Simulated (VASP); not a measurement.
# GdClO (P4/nmm) in VASP: further runs

One crystal, GdClO, is run at these levels: PBE; tasks: single point.

Program: VASP 6.6.1. These are calculated values, not measurements. Logs are shortened: lines on timing, memory, paths and dates and some standing lists are left out, and cuts for length are marked.

## (1) The crystal as given

It takes space group P4/nmm (No. 129, tetragonal). Conventional cell: a = 3.943 Å, b = 3.943 Å, c = 6.718 Å, α = 90.00°, β = 90.00°, γ = 90.00°. Gd (site symmetry 4mm) is surrounded by 4 O at 2.28 Å. Cl (site symmetry 4mm) is surrounded by 5 Gd at 3.07 to 3.10 Å and 4 O at 3.18 Å and 4 Cl at 3.28 Å. O (site symmetry -4m2) is surrounded by 4 Gd at 2.28 Å.

The cell is a database's computed one.

## (2) Single point, PBE, collinear spin, typed start

Contents of INCAR:

```
PREC     = Accurate       # precision mode
ENCUT    = 520            # plane-wave cutoff, eV
EDIFF    = 1E-7           # SCF threshold, eV
ISMEAR   = 0              # smearing method
SIGMA    = 0.1            # smearing width, eV
LREAL    = F              # projectors in reciprocal space
LASPH    = T              # aspherical terms in the spheres
NELM     = 150            # most SCF steps
ALGO     = Normal         # electronic algorithm
ISIF     = 2              # what is computed and relaxed
LWAVE    = F              # write WAVECAR
LCHARG   = T              # write CHGCAR
ISPIN    = 2              # spin polarisation
MAGMOM   = 7 7 0 0 0 0    # initial moments
LORBIT   = 11             # projections on sites
LMAXMIX  = 6              # l up to which the mixer works
GGA      = PE             # functional
LELF     = T              # ELF
LVHAR    = T            
NBANDS   = 44             # bands
```

Contents of KPOINTS:

```
Automatic mesh
0
Gamma
  4 4 4
```

Contents of POSCAR:

```
GdClO
1.0
    3.9428450000      0.0000000000      0.0000000000
    0.0000000000      3.9428450000      0.0000000000
    0.0000000000      0.0000000000      6.7180170000
Gd Cl O
2 2 2
Direct
    0.0000000000      0.5000000000      0.8287800000
    0.5000000000      0.0000000000      0.1712200000
    0.5000000000      0.0000000000      0.6287300000
    0.0000000000      0.5000000000      0.3712700000
    0.0000000000      0.0000000000      0.0000000000
    0.5000000000      0.5000000000      0.0000000000
```

Potentials or basis: VASP PAW PBE potentials, release 64 (Gd, Cl, O).

Command:

```console
$ cat potpaw_PBE.64/Gd/POTCAR potpaw_PBE.64/Cl/POTCAR potpaw_PBE.64/O/POTCAR > POTCAR
$ mpirun -np 1 vasp_std > vasp.out
```

OUTCAR:

```text
PREC = Accurate
   ENCUT = 520
   EDIFF = 1E-7
   ISMEAR = 0
   LREAL = F
   LASPH = T
   NELM = 150
   ISIF = 2
   ISPIN = 2
   LORBIT = 11
   GGA = PE

 ion  position               nearest neighbor table
   1  0.000  0.500  0.829-   5 2.28   6 2.28   5 2.28   6 2.28   4 3.07   3 3.10   3 3.10   3 3.10
                             3 3.10
   2  0.500  0.000  0.171-   5 2.28   6 2.28   6 2.28   5 2.28   3 3.07   4 3.10   4 3.10   4 3.10
                             4 3.10
   3  0.500  0.000  0.629-   2 3.07   1 3.10   1 3.10   1 3.10   1 3.10
   4  0.000  0.500  0.371-   1 3.07   2 3.10   2 3.10   2 3.10   2 3.10
   5  0.000  0.000  0.000-   1 2.28   2 2.28   1 2.28   2 2.28
   6  0.500  0.500  0.000-   1 2.28   2 2.28   2 2.28   1 2.28

  LATTYP: Found a simple tetragonal cell.
 ALAT       =     3.9428450000
 C/A-ratio  =     1.7038501387

  Lattice vectors:

 A1 = (   3.9428450000,   0.0000000000,   0.0000000000)
 A2 = (   0.0000000000,   3.9428450000,   0.0000000000)
 A3 = (   0.0000000000,   0.0000000000,   6.7180170000)

Analysis of symmetry for initial positions (statically):
=====================================================================
 Subroutine PRICEL returns:
 Original cell was already a primitive cell.

 Routine SETGRP: Setting up the symmetry group for a
 simple tetragonal supercell.

 Subroutine GETGRP returns: Found 16 space group operations
 (whereof  8 operations were pure point group operations)
 out of a pool of 16 trial point group operations.

The static configuration has the point symmetry D_2d.
 The point group associated with its full space group is D_4h.

Analysis of symmetry for dynamics (positions and initial velocities):
=====================================================================
 Subroutine PRICEL returns:
 Original cell was already a primitive cell.

 Routine SETGRP: Setting up the symmetry group for a
 simple tetragonal supercell.

 Subroutine GETGRP returns: Found 16 space group operations
 (whereof  8 operations were pure point group operations)
 out of a pool of 16 trial point group operations.

The dynamic configuration has the point symmetry D_2d.
 The point group associated with its full space group is D_4h.

Analysis of structural, dynamic, and magnetic symmetry:
=====================================================================
 Subroutine PRICEL returns:
 Original cell was already a primitive cell.

 Routine SETGRP: Setting up the symmetry group for a
 simple tetragonal supercell.

 Subroutine GETGRP returns: Found 16 space group operations
 (whereof  8 operations were pure point group operations)
 out of a pool of 16 trial point group operations.

The overall configuration has the point symmetry D_2d.
 The point group associated with its full space group is D_4h.

 Subroutine INISYM returns: Found 16 space group operations
 (whereof  8 operations are pure point group operations),
 and found     1 'primitive' translations

----------------------------------------------------------------------------------------

                                     Primitive cell

  volume of cell :     104.4385

  direct lattice vectors                    reciprocal lattice vectors
     3.942845000  0.000000000  0.000000000     0.253623969  0.000000000  0.000000000
     0.000000000  3.942845000  0.000000000     0.000000000  0.253623969  0.000000000
     0.000000000  0.000000000  6.718017000     0.000000000  0.000000000  0.148853449

  length of vectors
     3.942845000  3.942845000  6.718017000     0.253623969  0.253623969  0.148853449

  position of ions in fractional coordinates (direct lattice)
     0.000000000  0.500000000  0.828780000
     0.500000000  0.000000000  0.171220000
     0.500000000  0.000000000  0.628730000
     0.000000000  0.500000000  0.371270000
     0.000000000  0.000000000  0.000000000
     0.500000000  0.500000000  0.000000000

  ion indices of the primitive-cell ions
   primitive index   ion index
                 1           1
[... 50 lines left out ...]
  0.500000  0.250000  0.500000      4.000000
  0.500000  0.500000  0.500000      1.000000
   k-points           NKPTS =     18   k-points in BZ     NKDIM =     18   number of bands    NBANDS=     44
   number of dos      NEDOS =    301   number of ions     NIONS =      6
   total plane-waves  NPLWV =  45000
   dimension x,y,z NGX =    30 NGY =   30 NGZ =   50
   dimension x,y,z NGXF=    60 NGYF=   60 NGZF=  100
   ions per type =               2   2   2
   NGX,Y,Z   is equivalent  to a cutoff of  12.65, 12.65, 12.37 a.u.
   NGXF,Y,Z  is equivalent  to a cutoff of  25.30, 25.30, 24.75 a.u.
 SYSTEM =  unknown system
   PREC   = accura    normal or accurate (medium, high low for compatibility)
   ISTART =      0    job   : 0-new  1-cont  2-samecut
   ICHARG =      2    charge: 1-file 2-atom 10-const
   ISPIN  =      2    spin polarized calculation?
   LNONCOLLINEAR =      F non collinear calculations
   LSORBIT =      F    spin-orbit coupling
   LASPH  =      T    aspherical Exc in radial PAW
   ENCUT  =  520.0 eV  38.22 Ry    6.18 a.u.   7.33  7.33 12.49*2*pi/ulx,y,z
   NELM   =    150;   NELMIN=  2; NELMDL= -5     # of ELM steps
   EDIFF  = 0.1E-06   stopping-criterion for ELM
   LREAL  =      F    real-space projection
   EDIFFG = 0.1E-05   stopping-criterion for IOM
   NSW    =      0    number of steps for IOM
   IBRION =     -1    ionic relax: 0-MD 1-quasi-New 2-CG
   NFREE  =      0    steps in history (QN), initial steepest desc. (CG)
   ISIF   =      2    stress and relaxation
   ISYM   =      2    0-nonsym 1-usesym 2-fastsym
   POTIM  = 0.5000    time-step for ionic-motion
   TEBEG  =    0.0;   TEEND  =   0.0 temperature during run
   PSTRESS=    0.0 pullay stress
   NELECT =      62.0000    total number of electrons
   NUPDOWN=      -1.0000    fix difference up-down
   EMIN   =  10.00;   EMAX   =-10.00  energy-range for DOS
   EFERMI =   0.00;   METHOD = LEGACY
   ISMEAR =     0;   SIGMA  =   0.10  broadening in eV -4-tet -1-fermi 0-gaus
   EFERMI_NEDOS =   21; number of points for ismear=-14 and -15
   IALGO  =     38    algorithm
   IMIX   =      4    mixing-type and parameters
     AMIX     =   0.40;   BMIX     =  1.00
     AMIX_MAG =   1.60;   BMIX_MAG =  1.00
  volume/ion in A,a.u.               =      17.41       117.46
  Fermi-wavevector in a.u.,A,eV,Ry     =   1.375895  2.600064 25.757005  1.893086
  Thomas-Fermi vector in A             =   2.501189
   LORBIT       =     11    0 simple, 1 ext, 2 COOP (PROOUT), +10 PAW based schemes
   GGA     = PE    functional components
   LHFCALC =     F    Hartree Fock is set to
   AEXX    =    0.0000 exact exchange contribution
   IVDW    =     0    specifies the selected vdW correction
   LEPSILON=     F    determine dielectric tensor
   LRPA    =     F    only Hartree local field effects (RPA)
 spin polarized calculation
 Gauss-broadening in eV      SIGMA  =   0.10
  energy-cutoff  :      520.00
  volume of cell :      104.44
 maximum number of plane-waves:      2853
 NGX is ok and might be reduce to    30
   NGX = 15   NGY = 15   NGZ = 25

 number of electron      61.9999986 magnetization      13.9999998

 Free energy of the ion-electron system (eV)
  ---------------------------------------------------
  ext. energy  EPLUGINS =         0.00000000
  ---------------------------------------------------
  free energy    TOTEN  =       -55.30034334 eV

  energy without entropy =      -55.30034334  energy(sigma->0) =      -55.30034334

 E-fermi :   2.8367     XC(G=0): -10.5523

 val. band max:        2.3100477262   @ k =   0.2500   0.2500   0.0000
 cond. band min:       5.3794609721   @ k =   0.0000   0.0000   0.0000
 fundamental gap:      3.0694132459
 Fermi energy:         2.8366828356

 spin component 1

 k-point     1 :       0.0000    0.0000    0.0000
  band No.  band energies     occupation
      1     -40.3379      1.00000
      2     -40.2831      1.00000
      3     -18.4602      1.00000
      4     -17.7722      1.00000
      5     -17.7722      1.00000
      6     -17.6252      1.00000
[... 817 lines left out ...]
     42       8.5981      0.00000
     43       9.0014      0.00000
 Fermi energy:         2.8366828356

 spin component 2

 k-point     1 :       0.0000    0.0000    0.0000
  band No.  band energies     occupation
      1     -37.2436      1.00000
      2     -37.1685      1.00000
      3     -16.8494      1.00000
      4     -15.6588      1.00000
      5     -15.6588      1.00000
      6     -15.4632      1.00000
[... 817 lines left out ...]
     42       9.3699      0.00000
     43       9.8901      0.00000
 [bands above 43 left out]

------------------------ aborting loop because EDIFF is reached ----------------------------------------

  FORCE on cell =-STRESS in cart. coord.  units (eV):
  Direction    XX          YY          ZZ          XY          YZ          ZX
  --------------------------------------------------------------------------------------
  -------------------------------------------------------------------------------------
  Total        1.1616545      1.1616545      1.1741618      0.0000000      0.0000000      0.0000000
  in kB       17.8207938     17.8207938     18.0126678      0.0000000      0.0000000      0.0000000
  external PRESSURE =      17.8847518 kB  Pullay stress =       0.0000000 kB

 VOLUME and BASIS-vectors are now :
 -----------------------------------------------------------------------------
  energy-cutoff  :      520.00
  volume of cell :      104.44
      direct lattice vectors                 reciprocal lattice vectors
     3.942845000  0.000000000  0.000000000     0.253623969  0.000000000  0.000000000
     0.000000000  3.942845000  0.000000000     0.000000000  0.253623969  0.000000000
     0.000000000  0.000000000  6.718017000     0.000000000  0.000000000  0.148853449

 POSITION                                       TOTAL-FORCE (eV/Angst)
 -----------------------------------------------------------------------------------
      0.00000      1.97142      5.56776        -0.000000     -0.000000     -0.085265
      1.97142      0.00000      1.15026        -0.000000      0.000000      0.085265
      1.97142      0.00000      4.22382        -0.000000     -0.000000     -0.030974
      0.00000      1.97142      2.49420        -0.000000      0.000000      0.030974
      0.00000      0.00000      0.00000         0.000000     -0.000000     -0.000000
      1.97142      1.97142      0.00000        -0.000000      0.000000     -0.000000
 -----------------------------------------------------------------------------------
    total drift:                                0.000000      0.000000      0.000000

  FREE ENERGIE OF THE ION-ELECTRON SYSTEM (eV)
  ---------------------------------------------------
  free  energy   TOTEN  =       -55.3003433396 eV

  energy  without entropy=      -55.3003433396  energy(sigma->0) =      -55.30034334

 total charge

# of ion       s       p       d       f       tot
--------------------------------------------------
    1        2.024   5.641   0.458   7.038  15.161
    2        2.024   5.641   0.458   7.038  15.161
    3        1.597   3.568   0.000   0.000   5.164
    4        1.597   3.568   0.000   0.000   5.164
    5        1.562   3.498   0.000   0.000   5.060
    6        1.562   3.498   0.000   0.000   5.060
--------------------------------------------------
tot         10.365  25.413   0.917  14.076  50.771

 magnetization (x)

# of ion       s       p       d       f       tot
--------------------------------------------------
    1       -0.007  -0.087   0.044   6.823   6.773
    2       -0.007  -0.087   0.044   6.823   6.773
    3        0.000  -0.002   0.000   0.000  -0.001
    4        0.000  -0.002   0.000   0.000  -0.001
    5       -0.001   0.012   0.000   0.000   0.010
    6       -0.001   0.012   0.000   0.000   0.010
--------------------------------------------------
tot         -0.015  -0.154   0.088  13.647  13.565
```

It took 5 min on 1 thread of AMD EPYC 9R45 (Zen 5), shared host; peak memory 0.31 GiB.

Results:

| Item | Value |
| --- | --- |
| Free energy | -55.3003 eV |
| Pressure | 1.8 GPa |
| Largest force | 0.085 eV/Å |
| Band gap on the k mesh | 3.07 eV, indirect (least direct gap 3.09 eV) |
| Net moment | 14.00 μB per cell |
| Site moments | Gd +6.77; Cl -0.00; O +0.01 μB |
| Valence electrons inside the program's atomic spheres | Gd 15.16; Cl 5.16; O 5.06 |

Forces in eV/Å, atoms in the order of the input:
```
Gd   0.000  0.000 -0.085
Gd   0.000  0.000  0.085
Cl   0.000  0.000 -0.031
Cl   0.000  0.000  0.031
O    0.000  0.000  0.000
O    0.000  0.000  0.000
```

Caveat: spin-orbit coupling is left out, which moves the levels of the heavy elements; without U or exact exchange the f levels are misplaced, which can shift volumes. A k mesh can miss the band edges.

## (3) Single point, PBE, collinear spin, typed start

Contents of INCAR:

```
PREC = Accurate ; ENCUT = 520
EDIFF = 1E-6 ; ISMEAR = 0
SIGMA = 0.1 ; LREAL = F
LASPH = T ; NELM = 150
ALGO = Normal ; ISIF = 2
LWAVE = F ; LCHARG = F
ISPIN = 2 ; MAGMOM = 7 -7 0 0 0 0
LORBIT = 11 ; LMAXMIX = 6
GGA = PE ; NBANDS = 44
```

Contents of KPOINTS:

```
regular mesh
0
Gamma
  4 4 4
```

POSCAR is that of step 2.

Potentials or basis: VASP PAW PBE potentials, release 64 (Gd, Cl, O).

Command:

```console
$ cat potpaw_PBE.64/Gd/POTCAR potpaw_PBE.64/Cl/POTCAR potpaw_PBE.64/O/POTCAR > POTCAR
$ mpirun -np 1 vasp_std > vasp.out
```

It took 4.1 min on 1 thread of AMD EPYC 9R45 (Zen 5), shared host; peak memory 0.3 GiB.

Results (log left out):

```
Free energy                                           : -55.3139 eV
Pressure                                              : 1.7 GPa
Largest force                                         : 0.053 eV/Å
Band gap on the k mesh                                : 3.20 eV, direct
Net moment                                            : 0.00 μB per cell
Site moments                                          : Gd +6.77, -6.77; Cl +0.00, -0.00; O +0.00 μB
Valence electrons inside the program's atomic spheres : Gd 15.16; Cl 5.16; O 5.06
```

Forces in eV/Å, atoms in the order of the input:
```
Gd   0.000  0.000 -0.053
Gd   0.000  0.000  0.053
Cl   0.000  0.000 -0.030
Cl   0.000  0.000  0.030
O    0.000  0.000  0.000
O    0.000  0.000  0.000
```

Levels at points of the mesh, in eV from the valence-band top:
Spin up:
```csv
k point,band 27,band 28,band 29,band 30,band 31,band 32,band 33,band 34,band 35,band 36
"(0.00, 0.00, 0.00)",-1.04,-1.04,-0.53,0.00,0.00,3.20,3.27,3.33,3.35,3.35
"(0.50, 0.00, 0.00)",-1.30,-1.23,-1.05,-0.54,-0.54,3.29,3.34,3.37,3.39,3.41
"(0.50, 0.50, 0.00)",-1.35,-0.80,-0.36,-0.36,-0.26,3.31,3.31,3.32,3.40,3.44
"(0.00, 0.00, 0.50)",-0.89,-0.79,-0.79,-0.16,-0.16,3.22,3.27,3.31,3.35,3.35
"(0.50, 0.00, 0.50)",-0.95,-0.88,-0.86,-0.37,-0.32,3.30,3.33,3.34,3.40,3.42
"(0.50, 0.50, 0.50)",-0.85,-0.80,-0.57,-0.57,-0.26,3.28,3.31,3.31,3.42,3.44
```
Spin down:
| k point | band 29 | band 30 | band 31 | band 32 | band 33 | band 34 |
| --- | --- | --- | --- | --- | --- | --- |
| (0.00, 0.00, 0.00) | -0.53 | 0.00 | 0.00 | 3.20 | 3.27 | 3.33 |
| (0.50, 0.00, 0.00) | -1.05 | -0.54 | -0.54 | 3.29 | 3.34 | 3.37 |
| (0.50, 0.50, 0.00) | -0.36 | -0.36 | -0.26 | 3.31 | 3.31 | 3.32 |
| (0.00, 0.00, 0.50) | -0.79 | -0.16 | -0.16 | 3.22 | 3.27 | 3.31 |
| (0.50, 0.00, 0.50) | -0.86 | -0.37 | -0.32 | 3.30 | 3.33 | 3.34 |
| (0.50, 0.50, 0.50) | -0.57 | -0.57 | -0.26 | 3.28 | 3.31 | 3.31 |

Caveat: spin-orbit coupling is left out, which moves the levels of the heavy elements; without U or exact exchange the f levels are misplaced, which can shift volumes. The state reached can hang on the start; a lower one may exist.
